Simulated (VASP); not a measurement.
# TaRu: the relaxed cell at several levels

Which functional gives the lattice of TaRu as experiment finds it, and is a dearer one worth its cost? The levels: PBEsol, LDA, PBE, r2SCAN and PBEsol + D3(BJ). LASPH is on for some levels and off for others; the table marks which. The start is a cell from a database of measured crystal structures.

Main program and level: VASP 6.6.1; PBEsol; plane waves and PAW (Ta_pv, Ru_pv), in the first sound run; inputs show where later runs differ.

## (1) The structure

Before any relaxation, the start is as follows. Symmetry: P4/mmm, No. 123, tetragonal system. The conventional cell has a = 3.053 Å, b = 3.053 Å, c = 3.389 Å, α = 90.00°, β = 90.00°, γ = 90.00°. Nearest to Ta lie 8 Ru at 2.74 Å and 4 Ta at 3.05 Å. Nearest to Ru lie 8 Ta at 2.74 Å and 4 Ru at 3.05 Å. Farther neighbours are not listed.

Coordinates:

```
Ta Ru
1.0
     3.05300    0.00000    0.00000
     0.00000    3.05300    0.00000
     0.00000    0.00000    3.38900
Ta Ru
1 1
Direct
  0.50000 0.50000 0.50000
  0.00000 0.00000 0.00000
```

## (2) Relaxation with PBEsol

The start need not lie at this functional's minimum. ISIF = 3 frees volume, shape and positions, and EDIFFG sets the threshold on forces and stress at which the search stops. PBEsol restores the gradient expansion of exchange and is tuned for the cells of solids.

File INCAR:

```
SYSTEM = TaRu
PREC = Accurate
ENCUT = 520
EDIFF = 1E-06
NELM = 100
ISMEAR = -1
SIGMA = 0.05
LREAL = .FALSE.
ALGO = Normal
GGA = PS
NBANDS = 18
LORBIT = 11
LWAVE = .FALSE.
LCHARG = .FALSE.
KPAR = 2
IBRION = 2
NSW = 60
ISIF = 3
EDIFFG = -0.01
```

File POSCAR:

```
TaRu
1.0
    3.0530000000      0.0000000000      0.0000000000
    0.0000000000      3.0530000000      0.0000000000
    0.0000000000      0.0000000000      3.3890000000
Ta Ru
1 1
Direct
    0.5000000000      0.5000000000      0.5000000000
    0.0000000000      0.0000000000      0.0000000000
```

File KPOINTS:

```
Automatic mesh
0
Gamma
7 7 7
0 0 0
```

PAW data sets: Ta_pv and Ru_pv (PBE family, release 64).

On the command line:

```bash
$ mpirun -np 2 vasp_std
```

Output:

```text
[banner, memory and clock lines left out]
running    2 mpi-ranks, on    1 nodes
 distrk:  each k-point on    1 cores,    2 groups
 distr:  one band on    1 cores,    1 groups

 POSCAR found type information on POSCAR TaRu
 POSCAR found :  2 types and       2 ions
|                                                                             |
|               ----> ADVICE to this user running VASP <----                  |
|                                                                             |
|     You enforced a specific xc type in the INCAR file but a different       |
|     [... a line on the potential file left out ...]
|     I HOPE YOU KNOW WHAT YOU ARE DOING!                                     |
|                                                                             |

 LDA part: xc-table for (Slater+PW92), standard interpolation
 POSCAR, INCAR and KPOINTS ok, starting setup
 FFT: planning ... GRIDC
 FFT: planning ... GRID_SOFT
 FFT: planning ... GRID
 WAVECAR not read
 entering main loop
       N       E                     dE             d eps       ncg     rms          rms(c)
DAV:   1     0.218780542680E+03    0.21878E+03   -0.14423E+04  1440   0.143E+03
DAV:   2    -0.195778900871E+02   -0.23836E+03   -0.23464E+03  1698   0.420E+02
DAV:   3    -0.245702826215E+02   -0.49924E+01   -0.49336E+01  1626   0.620E+01
DAV:   4    -0.246224463237E+02   -0.52164E-01   -0.52126E-01  1620   0.598E+00
DAV:   5    -0.246234682479E+02   -0.10219E-02   -0.10219E-02  1694   0.724E-01    0.187E+01
DAV:   6    -0.235777339398E+02    0.10457E+01   -0.21355E+00  1518   0.134E+01    0.741E+00
DAV:   7    -0.234698949368E+02    0.10784E+00   -0.18800E+00  1486   0.770E+00    0.389E+00
DAV:   8    -0.233134402343E+02    0.15645E+00   -0.96750E-01  1490   0.609E+00    0.746E-01
DAV:   9    -0.233084121932E+02    0.50280E-02   -0.16470E-02  1548   0.108E+00    0.207E-01
DAV:  10    -0.233081297399E+02    0.28245E-03   -0.64333E-04  1836   0.223E-01    0.634E-02
DAV:  11    -0.233081293789E+02    0.36101E-06   -0.94223E-05  1520   0.601E-02    0.268E-02
DAV:  12    -0.233081243455E+02    0.50334E-05   -0.27875E-05  1528   0.358E-02    0.269E-03
DAV:  13    -0.233081242213E+02    0.12419E-06   -0.54770E-07   768   0.559E-03
   1 F= -.23308124E+02 E0= -.23301801E+02  d E =-.233081E+02
 curvature:   0.00 expect dE= 0.000E+00 dE for cont linesearch  0.000E+00
 trial: gam= 0.00000 g(F)=  0.000E+00 g(S)=  0.741E-01 ort = 0.000E+00 (trialstep = 0.100E+01)
 search vector abs. value=  0.741E-01
 bond charge predicted
       N       E                     dE             d eps       ncg     rms          rms(c)
DAV:   1    -0.253779343130E+02   -0.20698E+01   -0.40698E+01  1446   0.707E+01    0.163E+01
DAV:   2    -0.249629177799E+02    0.41502E+00   -0.31335E+01  1482   0.376E+01    0.965E+00
DAV:   3    -0.233126041979E+02    0.16503E+01   -0.85347E+00  1502   0.200E+01    0.238E+00
DAV:   4    -0.232315900666E+02    0.81014E-01   -0.36362E-01  1518   0.544E+00    0.137E+00
DAV:   5    -0.232348630677E+02   -0.32730E-02   -0.16887E-02  1576   0.963E-01    0.945E-01
DAV:   6    -0.232354301915E+02   -0.56712E-03   -0.13065E-02  1562   0.765E-01    0.871E-02
DAV:   7    -0.232354214998E+02    0.86917E-05   -0.54604E-04  1742   0.180E-01    0.454E-02
DAV:   8    -0.232354231522E+02   -0.16524E-05   -0.39862E-05  1626   0.426E-02    0.205E-02
DAV:   9    -0.232354173165E+02    0.58357E-05   -0.25384E-05  1514   0.329E-02    0.583E-03
DAV:  10    -0.232354172357E+02    0.80805E-07   -0.51965E-07   788   0.602E-03
   2 F= -.23235417E+02 E0= -.23229414E+02  d E =0.727070E-01
[...]
3 F= -.23318109E+02 E0= -.23311897E+02  d E =-.998512E-02
[...]
4 F= -.23318112E+02 E0= -.23311897E+02  d E =-.998788E-02
 curvature:  -0.12 expect dE=-0.386E-04 dE for cont linesearch -0.169E-06
 ZBRENT: accuracy reached
 trial: gam= 0.00870 g(F)=  0.517E-65 g(S)=  0.322E-03 ort =-0.323E-03 (trialstep = 0.853E+00)
 search vector abs. value=  0.322E-03
 bond charge predicted
       N       E                     dE             d eps       ncg     rms          rms(c)
DAV:   1    -0.233191933174E+02   -0.10817E-02   -0.48984E-02  1440   0.183E+00    0.196E-01
DAV:   2    -0.233184557040E+02    0.73761E-03   -0.96007E-04  1534   0.244E-01    0.890E-02
DAV:   3    -0.233182738589E+02    0.18185E-03   -0.49823E-04  1800   0.138E-01    0.283E-02
DAV:   4    -0.233182678239E+02    0.60350E-05   -0.54188E-05  1528   0.479E-02    0.175E-02
DAV:   5    -0.233182673756E+02    0.44827E-06   -0.52353E-06  1488   0.175E-02
   5 F= -.23318267E+02 E0= -.23312091E+02  d E =-.155270E-03
 trial-energy change:   -0.000155  1 .order   -0.000166   -0.000272   -0.000060
 step:   1.3155(harm=  1.0950)  dis= 0.00000  next Energy=   -23.318282 (dE=-0.170E-03)
 reached required accuracy - stopping structural energy minimisation
```

Elapsed: 12 s, on 2 MPI ranks of Intel Xeon 6975P-C (Granite Rapids), shared host; peak memory 0.31 GiB.

Lines that name or quote the potential files are left out of all logs, and their timing lines are given in words.

OUTCAR, selected parts (step 2):

```text
ion  position               nearest neighbor table
   1  0.500  0.500  0.500-   2 2.74   2 2.74   2 2.74   2 2.74   2 2.74   2 2.74   2 2.74   2 2.74

  LATTYP: Found a simple tetragonal cell.
 ALAT       =     3.0530000000
 C/A-ratio  =     1.1100556829

 Subroutine GETGRP returns: Found 16 space group operations
 (whereof 16 operations were pure point group operations)

The static configuration has the point symmetry D_4h.

 Found     40 irreducible k-points:

   k-points           NKPTS =     40   k-points in BZ     NKDIM =     40   number of bands    NBANDS=     18

   dimension x,y,z NGX =    24 NGY =   24 NGZ =   28
   dimension x,y,z NGXF=    48 NGYF=   48 NGZF=   56

   ENCUT  =  520.0 eV  38.22 Ry    6.18 a.u.   5.68  5.68  6.30*2*pi/ulx,y,z

   NELECT =      25.0000    total number of electrons

 k-points in reciprocal lattice and weights: Automatic mesh
   0.00000000  0.00000000  0.00000000       0.003
   0.14285714  0.00000000  0.00000000       0.012
   0.28571429  0.00000000  0.00000000       0.012
   0.42857143  0.00000000  0.00000000       0.012
   0.14285714  0.14285714  0.00000000       0.012
   0.28571429  0.14285714  0.00000000       0.023
   0.42857143  0.14285714  0.00000000       0.023
   0.28571429  0.28571429  0.00000000       0.012
   0.42857143  0.28571429  0.00000000       0.023
[...]
0.42857143  0.28571429  0.42857143       0.047
   0.42857143  0.42857143  0.42857143       0.023

 average (electrostatic) potential at core
       1 -33.4686       2 -70.3377

 E-fermi :   9.4088

 k-point     1 :       0.0000    0.0000    0.0000
  band No.  band energies     occupation
    ...
      8       3.4396      2.00000
      9       3.6503      2.00000
     10       7.0481      2.00000
     11       7.0481      2.00000
     12       7.9046      2.00000
     13       9.9257      0.00006
     14      11.2813      0.00000
     15      13.8924      0.00000
     16      14.0205      0.00000
     17      14.0205      0.00000
    ...

 k-point     2 :       0.1429    0.0000    0.0000
  band No.  band energies     occupation
    ...
      8       3.7277      2.00000
      9       4.0142      2.00000
     10       6.9559      2.00000
     11       7.2200      2.00000
     12       7.7832      2.00000
     13       9.9244      0.00007
     14      11.0635      0.00000
     15      12.1640      0.00000
     16      12.7306      0.00000
     17      13.6687      0.00000
    ...

 k-point     3 :       0.2857    0.0000    0.0000
  band No.  band energies     occupation
    ...
      9       4.8864      2.00000
     10       6.8209      2.00000
     11       7.5606      2.00000
     12       7.6747      2.00000
     13       9.0096      1.99932
     14      10.1612      0.00000
     15      11.0608      0.00000
     16      11.3357      0.00000
     17      12.8306      0.00000
     18      15.3774      0.00000

  Total        0.0149606      0.0149606     -0.0161795      0.0000000      0.0000000     -0.0000000
  in kB        0.7739183      0.7739183     -0.8369737      0.0000000      0.0000000     -0.0000000
  external PRESSURE =       0.2369543 kB  Pullay stress =       0.0000000 kB

  energy-cutoff  :      520.00
  volume of cell :       30.97
      direct lattice vectors                 reciprocal lattice vectors
     3.036594722 -0.000000000 -0.000000000     0.329316254  0.000000000  0.000000000
     0.000000000  3.036594722 -0.000000000     0.000000000  0.329316254  0.000000000
     0.000000000 -0.000000000  3.358852605     0.000000000  0.000000000  0.297720715

 POSITION                                       TOTAL-FORCE (eV/Angst)
 -----------------------------------------------------------------------------------
      1.51830      1.51830      1.67943         0.000000      0.000000      0.000000
      0.00000      3.03659      3.35885         0.000000     -0.000000      0.000000
 -----------------------------------------------------------------------------------
    total drift:                                0.000000      0.000000      0.000000

  FREE ENERGIE OF THE ION-ELECTRON SYSTEM (eV)
  ---------------------------------------------------
  free  energy   TOTEN  =       -23.3182673756 eV

  energy  without entropy=      -23.3059144299  energy(sigma->0) =      -23.31209090

 reached required accuracy - stopping structural energy minimisation

 total charge
# of ion       s       p       d       tot
------------------------------------------
    1        0.385   6.223   2.268   8.875
    2        0.408   6.287   6.081  12.776
--------------------------------------------------
tot          0.794  12.509   8.349  21.652

[... 3 further parts left out ...]
```

CONTCAR:

```
TaRu
   1.00000000000000
     3.0365947219615266   -0.0000000000000000   -0.0000000000000000
     0.0000000000000000    3.0365947219615266   -0.0000000000000000
     0.0000000000000000   -0.0000000000000000    3.3588526046030767
  Ta              Ru
     1     1
Direct
     0.5000000000000000    0.5000000000000000    0.5000000000000000
     0.0000000000000000    1.0000000000000000    1.0000000000000000
```

This run has no spin polarisation. Its electron count is odd, so without a moment it is a metal by construction. The k-mesh is coarse for a metal. The PAW data sets were made with PBE, which is usual practice but a small mismatch for other functionals. The run keeps the 16 symmetry operations of its start, so it cannot find a distortion of lower symmetry.

Relaxation path:

```tsv
step	energy less that of the first step (eV)	largest force (eV/Å)	pressure (GPa)	volume (Å³)
1	0.0000	0.0000	-5.13	31.59
2	0.0727	0.0000	16.95	29.33
3	-0.0100	0.0000	-0.14	30.99
4	-0.0100	0.0000	0.04	30.97
5	-0.0101	0.0000	0.02	30.97
```

```tsv
conventional cell, symmetrised	before	after	change
a (Å)	3.053	3.037	-0.5 %
b (Å)	3.053	3.037	-0.5 %
c (Å)	3.389	3.359	-0.9 %
volume (Å³/atom)	15.79	15.49	-2.0 %
```

Final coordinates:

```
Ta Ru
1.0
     3.03659    0.00000    0.00000
     0.00000    3.03659    0.00000
     0.00000    0.00000    3.35885
Ta Ru
1 1
Direct
  0.50000 0.50000 0.50000
  0.00000 0.00000 0.00000
```

Numbers from this step:

| Item | Value |
| --- | --- |
| electrons | 25 |
| bands | 18 |
| irreducible k-points | 40 |
| symmetry operations | 16 |
| free energy (TOTEN) | -23.32 eV |
| energy at zero smearing | -23.31 eV |
| Fermi energy | 9.409 eV |
| pressure | 0.02370 GPa |
| metallic | yes |
| SCF cycles over all ionic steps | 41 |

It ends with forces that vanish by symmetry and a pressure of 0.02 GPa. The volume lies -2.0 % from that of the database's start, which holds the thermal and zero-point expansion of its experiment. The conventional cell has a = 3.037 and c = 3.359 Å.

(Part 1 of 3 ends here.)

[Lines on the potential files, build, host, timing and source positions are cut from VASP's logs without a mark.]

[Logs are printed without paths, hosts, clocks, repeated set-up lines and the standing remarks that a program may print on its own settings, such as how far it seeks lower states.]

[Hosts, paths, dates, database ids (printed as entryN), source tags and the programs' standing remarks are cut or masked in the printed files.]

[A measured line is paired with the nearest computed mode of its activity, which favours agreement.]

[In band tables of VASP the shares of atoms and orbitals are scaled to a sum of 1 inside the atoms' spheres.]
